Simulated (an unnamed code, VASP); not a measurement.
# Ti33O64 (start site: Ti_i (6-fold void)): VASP beside the unnamed code

Wanted: the spread between two codes on one cell, functional and k mesh. The cell is taken from a series of runs on this material, whose earlier steps may have relaxed, scaled, displaced or heated it; both programs get it as it stands.

Method: plane waves, with VASP 6.6.1 beside it; r2SCAN, in the unnamed code.

## (1) Set-up

The cell holds 97 atoms: 33 Ti and 64 O. Cell: a = 9.092 Å, b = 11.028 Å, c = 9.789 Å, α = 90.0°, β = 90.0°, γ = 90.0°. It derives from TiO2 (TiO2 (Pbcn)). Nearest the centre at fractional (0.000, 0.309, 0.375): Ti33 at 0.01 Å, O35 at 1.94 Å, O68 at 1.95 Å, O41 at 1.97 Å, O70 at 1.97 Å, O74 at 1.98 Å, O37 at 1.99 Å, Ti1 at 2.54 Å. The cell carries charge +2.

## (2) the unnamed code: single point, r2SCAN

The unnamed code runs on its PAW soft_1 files.

With cell and atoms fixed, the geometry can't cause a difference; cores, projectors, grids and the points listed under the comparison can.

Input file input.yaml:

```yaml
crystal:
  checkpoint: "../qp2.relax.run"
  host: checkpoint
total_charge: 2
basis:
  ecutwfc: 500
  xc_grid: 2
hamiltonian:
  xc: r2scan
  pseudopotentials: { kind: paw, paw: { folder: soft_1 } }
kpoints:
  mp_grid: { grid: [2, 2, 2], shift: [0.5, 0.5, 0.5] }
scf:
  occupations: { method: fermi_dirac, width: 0.01 }
  max_iter: 100
output:
  forces: true
  eigenvalues: true
  charged_corrections:
    epsilon: [8.12, 6.56, 7.66]
    static_epsilon: [96.87, 32.6, 88.34]
    defect_position: [0.0, 0.308589, 0.375]
  eigenstates: { localisation: true }
  populations: true
checkpoint:
  read: "../qp2.relax.run"
  write: "../qp2.point.run"
  compress: false
  write_wavefunctions: false
  write_every: 100000
```

Started as:

```
> dft run input.yaml --threads 32 --pin off --max-ram 56524MiB --backend cuda --events-out ev --progress --plain --runs-dir out --max-vram 78GiB
```

The program printed:

```text
crystal.checkpoint: the structure is that of <dir>, a `relax` run, at its step 11: its result, under r2scan at a charge of 2 e; 97 atoms read, 0 with a starting moment; crystal.structure_sha256 for th [...]
Engine: dft, aarch64-unknown-linux-gnu
[...]
Pseudopotential: Ti, paw, valence charge 12, recommended cutoff 500 eV (meta_gga), soft_1/Ti.paw
Pseudopotential: O, paw, valence charge 6, recommended cutoff 500 eV (meta_gga), soft_1/O.paw
Functional definition: r2SCAN
[...]
Crystal: 97 atoms, lattice volume = 981.528 Å³
Basis set: ecut = 500 eV, 24899 PW (Γ), exchange–correlation on 144×162×144 points (8 copies of the dense FFT grid, shifted against one another)
Bands: 486, of which v1, the nominal top of the filled ones, is band 389 counted from 1 (388 counted from 0)
[...]
Space group: P1 (ITA 1), of the structure as read, at distance tolerance 9.9e-5 Å
[...]
SCF iter   2: F=—  HF=-119211.023980 eV  |F-HF|=—  |Δ(HF+E_count)|=   4.08e-3  Δρ=1.52e-4  dr2=1.65e-4  dr2_τ=2.14e-5  ethr=1.61e-7  ⟨swp⟩=2.0  Hψ=3088  notcnv=0
[...]
SCF iter   7: F=—  HF=-119211.026788 eV  |F-HF|=—  |Δ(HF+E_count)|=   2.49e-8  Δρ=2.95e-6  dr2=1.04e-7  dr2_τ=8.57e-9  ethr=1.29e-11  ⟨swp⟩=4.0  Hψ=5076  notcnv=0
SCF iter   8: F=-119211.026788 eV  HF=-119211.026788 eV  |F-HF|=3.49e-9  |Δ(HF+E_count)|=   7.26e-9  Δρ=1.13e-6  dr2=1.30e-8  dr2_τ=1.01e-9  ethr=1.29e-11  ⟨swp⟩=3.0  Hψ=4948  notcnv=0
SCF 1 converged in 8 iterations: F = -119211.026788 eV  dr2 = 1.30e-8
[...]
SCF converged after 8 iterations
Free energy (F): -119211.026788 eV
[...]
--- Löwdin populations: 97 sites ---
[...]
spilling = 0.003181 (of n_electrons = 778.000000)
[...]
```

It took 4.5 s on 1 × NVIDIA GB200 (shared by up to 2 runs) with 32 threads of Arm Neoverse V2, shared host; peak memory 2.8 GiB.

## (3) VASP: single point, r2SCAN

The same cell, functional, mesh and smearing now go to VASP, with its own data sets.

Lines of VASP's logs that name or quote its potential files are left out.

Input file INCAR:

```
SYSTEM = Ti33O64
PREC = Accurate
ENCUT = 580
EDIFF = 1E-06
NELM = 120
ISMEAR = -1
SIGMA = 0.01
LREAL = Auto
ALGO = Normal
METAGGA = R2SCAN
LASPH = .TRUE.
NELECT = 778
NBANDS = 456
LORBIT = 11
LWAVE = .FALSE.
LCHARG = .FALSE.
ISIF = 2
ISYM = 0
GGA_COMPAT = .FALSE.
EFERMI = MIDGAP
LMIXTAU = .TRUE.
```

Input file POSCAR:

```
Ti33O64
1.0
    9.0921830200      0.0000000000      0.0000000000
    0.0000000000     11.0276845349      0.0000000000
    0.0000000000      0.0000000000      9.7892710761
Ti O
33 64
Direct
    0.2775495356      0.3321207097      0.3782022984
    0.9989754979      0.4220492454      0.1113128205
    0.2487088938      0.1609256965      0.1219980378
    0.0001639762      0.0577294727      0.3745930537
[... 1 atom line left out ...]
    0.0009420431      0.4222245413      0.6379732836
    0.2489572159      0.1606878544      0.6262312284
[... 4 atom lines left out ...]
    0.9999643056      0.5918412278      0.3745981052
[... 4 atom lines left out ...]
    0.7221629110      0.3320915070      0.3709604457
[... 1 atom line left out ...]
    0.7509681456      0.1607484591      0.1230603786
[... 3 atom lines left out ...]
    0.7512660718      0.1609996796      0.6271610983
[... 9 atom lines left out ...]
    0.9996796246      0.3076641629      0.3746739268
    0.3611103885      0.3095962897      0.0401730642
    0.1152325288      0.4364107878      0.4603199085
    0.3892983384      0.4450158232      0.2867968287
    0.1296943108      0.3124268540      0.2117163694
    0.3671515019      0.1910084451      0.2891143134
    0.1158494168      0.0574002183      0.2086326714
[... 1 atom line left out ...]
    0.1334286691      0.1874295772      0.4554783581
    0.3708781220      0.3071009389      0.5450314639
    0.1162258406      0.4443989465      0.9550606963
[... 1 atom line left out ...]
    0.1354006110      0.3085775136      0.7084523742
[... 1 atom line left out ...]
    0.1134314970      0.0574081225      0.7096115817
    0.3837813615      0.0583579879      0.5398020579
    0.1347200459      0.1923114700      0.9598787321
[... 1 atom line left out ...]
    0.1150687024      0.9346091659      0.4625123571
[... 3 atom lines left out ...]
    0.1142548202      0.5596874904      0.2096614634
[... 1 atom line left out ...]
    0.1360104643      0.6900576246      0.4596915175
[... 5 atom lines left out ...]
    0.1139272315      0.5610812061      0.7106664783
[... 2 atom lines left out ...]
    0.8645870278      0.3085616749      0.0406092350
    0.6105634257      0.4451412804      0.4624983943
    0.8846384989      0.4364492989      0.2888665655
    0.6291812327      0.3070366096      0.2038952146
    0.8663495437      0.1873374554      0.2937676160
[... 1 atom line left out ...]
    0.8866609342      0.0572917678      0.0399106705
    0.6327257058      0.1908095239      0.4600281343
    0.8701901104      0.3124840119      0.5377204531
[... 1 atom line left out ...]
    0.8834889110      0.4444207645      0.7941821578
    0.6388251280      0.3096378256      0.7089057463
    0.8649088996      0.1921909117      0.7895674554
[... 1 atom line left out ...]
    0.8843020107      0.0573784966      0.5406935023
[... 3 atom lines left out ...]
    0.8851365285      0.9344549866      0.2866863058
[... 1 atom line left out ...]
    0.8637398024      0.6899111401      0.2897900603
    0.6164906793      0.5590637553      0.2099735840
    0.8860827408      0.5611246980      0.0389874904
[... 7 atom lines left out ...]
    0.8859821390      0.5597614255      0.5398536578
    0.6351007887      0.6927552556      0.9591348225
```

Input file KPOINTS:

```
Points of the shifted mesh
8
Reciprocal
 0.2500000000  0.2500000000  0.2500000000 1
 0.2500000000  0.2500000000  0.7500000000 1
 0.2500000000  0.7500000000  0.2500000000 1
 0.2500000000  0.7500000000  0.7500000000 1
 0.7500000000  0.2500000000  0.2500000000 1
 0.7500000000  0.2500000000  0.7500000000 1
 0.7500000000  0.7500000000  0.2500000000 1
 0.7500000000  0.7500000000  0.7500000000 1
```

Potentials, in the order of the species: Ti_sv and O (PBE family, release 64).

Started as:

```
> export OMP_NUM_THREADS=3
> mpirun -np 1 vasp_std
```

The program printed:

```text
[banner, memory and clock lines left out]
running    1 mpi-ranks, on    1 nodes
[...]
Offloading initialized ...    1 GPUs detected
[...]
|                                                                             |
|               ----> ADVICE to this user running VASP <----                  |
|                                                                             |
|     You enforced a specific xc type in the INCAR file but a different       |
|     [... a line on the potential file left out ...]
|     I HOPE YOU KNOW WHAT YOU ARE DOING!                                     |
|                                                                             |

 LDA part: xc-table for (None), standard interpolation
 POSCAR, INCAR and KPOINTS ok, starting setup
[...]
entering main loop
       N       E                     dE             d eps       ncg     rms          rms(c)
DAV:   1     0.145210868563E+05    0.14521E+05   -0.40209E+05  7296   0.227E+03
DAV:   2     0.205787732458E+04   -0.12463E+05   -0.12011E+05  7296   0.722E+02
DAV:   3    -0.124019729102E+04   -0.32981E+04   -0.31734E+04  8816   0.312E+02
DAV:   4    -0.162293845377E+04   -0.38274E+03   -0.38119E+03 10256   0.112E+02
DAV:   5    -0.165633964573E+04   -0.33401E+02   -0.33379E+02 11592   0.272E+01BRMIX: very serious problems
 the old and the new charge density differ
 old charge density:   780.00000 new  778.00001
    0.129E+02
DAV:   6    -0.112841694349E+04    0.52792E+03   -0.12538E+03  9808   0.112E+02    0.384E+01
DAV:   7    -0.114333648929E+04   -0.14920E+02   -0.10148E+02  8896   0.196E+01    0.213E+01
DAV:   8    -0.114590187655E+04   -0.25654E+01   -0.14206E+01 10912   0.825E+00    0.720E+00
DAV:   9    -0.114610504055E+04   -0.20316E+00   -0.82359E+00 10808   0.666E+00    0.467E+00
[...]
DAV:  19    -0.114606831184E+04   -0.59833E-05   -0.89292E-06  8496   0.761E-03    0.527E-03
DAV:  20    -0.114606831372E+04   -0.18870E-05   -0.20700E-06  5416   0.480E-03    0.318E-03
DAV:  21    -0.114606831439E+04   -0.67221E-06   -0.15825E-06  4720   0.332E-03
   1 F= -.11460683E+04 E0= -.11460683E+04  d E =-.351974E-12
```

From OUTCAR (step 3):

```text
  FREE ENERGIE OF THE ION-ELECTRON SYSTEM (eV)
  ---------------------------------------------------
  free  energy   TOTEN  =     -1146.0683143943 eV

  energy  without entropy=    -1146.0683143943  energy(sigma->0) =    -1146.06831439
```

This run has no spin polarisation, so a moment on Ti, if there is one, isn't seen.

## (4) Side by side

Known differences besides the potentials themselves: VASP keeps PBE cores, the unnamed code makes them for the functional; the cutoff is 500 eV in the unnamed code and 580 eV in VASP (PREC = Accurate, projectors in real space); in our runs with r2SCAN, forces from VASP's data set Ti_sv part from the unnamed code's all-electron ones, so neither program is the reference here. Total energies have different zeros and are not compared.

Both answers:

```csv
quantity,unnamed code,VASP,difference
gap on the k mesh (eV),0.565,0.568,-0.003
```

Forces on 8 of the 97 atoms, those with the largest forces and the largest differences (eV/Å; atoms numbered as in POSCAR):

```csv
atom,"unnamed code x, y, z","VASP x, y, z"
Ti3,"0.010, 0.011, -0.012","0.008, 0.138, 0.023"
Ti7,"0.023, 0.036, 0.004","0.014, 0.142, -0.021"
Ti12,"-0.008, 0.016, 0.007","-0.007, -0.107, 0.009"
Ti13,"0.001, -0.014, -0.007","-0.010, -0.118, -0.009"
Ti19,"-0.022, 0.023, -0.003","-0.012, 0.129, 0.022"
Ti23,"-0.005, -0.002, 0.013","-0.004, 0.124, -0.022"
Ti25,"0.002, -0.035, -0.004","0.018, -0.122, -0.028"
Ti29,"-0.008, -0.020, -0.008","0.003, -0.124, -0.007"
```

The forces differ by 46 meV/Å r.m.s., where the r.m.s. force is 0.010 eV/Å in the unnamed code and 0.047 eV/Å in VASP: the atoms lie near their places of rest in the unnamed code, so a percentage would say little (all taken over all components). A gap on the mesh is an upper bound, since the band edges may lie between its points. The cell carries a charge of +2 e against a uniform background, so its pressure also hangs on how the neutralising background is counted, and in a defect's cell a gap may be the spacing between its levels.

## (5) What came out

| Quantity | Value |
| --- | --- |
| r.m.s. force difference (single point, r2SCAN) | 46 meV/Å |

The r.m.s. force difference is 46 meV/Å (single point, r2SCAN), beyond the 12 meV/Å picked in this series as the mark of a large difference. What causes the difference of the single point, r2SCAN pair stays open here. Such differences can come from data sets, numerical settings and the points named under the comparisons, not from the functional's error against experiment.

[Lines on the potential files, build, host, timing and source positions are cut from VASP's logs without a mark.]

[Logs are printed without paths, hosts, clocks, repeated set-up lines and the standing remarks that a program may print on its own settings, such as how far it seeks lower states.]

[Hosts, paths, dates, database ids (printed as entryN), source tags and the programs' standing remarks are cut or masked in the printed files.]

[VASP runs that did not converge can be left out without a line of their own.]
